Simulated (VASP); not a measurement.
Crystal: Hf3Ir.

```
CELL_PARAMETERS angstrom
4.27659 0.00000 0.00000
0.00000 4.27659 0.00000
0.00000 0.00000 4.27659
ATOMIC_POSITIONS crystal
Hf 0.00000 0.50000 0.50000
Hf 0.50000 0.00000 0.50000
Hf 0.50000 0.50000 0.00000
Ir 0.00000 0.00000 0.00000
```

The cell comes from a database or a generator and needn't be the stable form of this composition.

The cell isn't the ideal one: Pt replaced by Ir, lengths x 1.005, strained and moved within the space group.

Base run:

| Item | Value |
| --- | --- |
| Program | VASP 6.6.1 |
| Functional | PBE |
| Potentials or basis | VASP PAW PBE potentials, release 64 (Hf_pv, Ir) |
| Cutoff | 520 eV |
| k mesh | 10 × 10 × 10 |
| Occupations | gaussian, width 0.1 eV |
| Spin | no spin polarisation |

Its results: band gap on the k mesh none (metal or under the smearing width); pressure 0.4 GPa.

**Question.** The run is repeated on the same cell with these changes: k mesh from 10 × 10 × 10 to 4 × 4 × 4; further incar settings from ALGO = Fast; EDIFF = 1e-07; NBANDS = 28 to ALGO = Fast; EDIFF = 1e-06; NBANDS = 28. What comes out?

**Answer.** Band gap on the k mesh none (metal or under the smearing width); pressure 0.8 GPa.

Caveats: some runs use coarse meshes.

Run times: of two timed runs behind this (PBE single point; inputs of 4 atoms), the shorter took 12 s of wall time and the longer 51 s, on one MPI rank of Intel Xeon 6975P-C (Granite Rapids). Launch command: `mpirun -np 1 vasp_std > vasp.out`. The hosts were shared, so the times are rough.
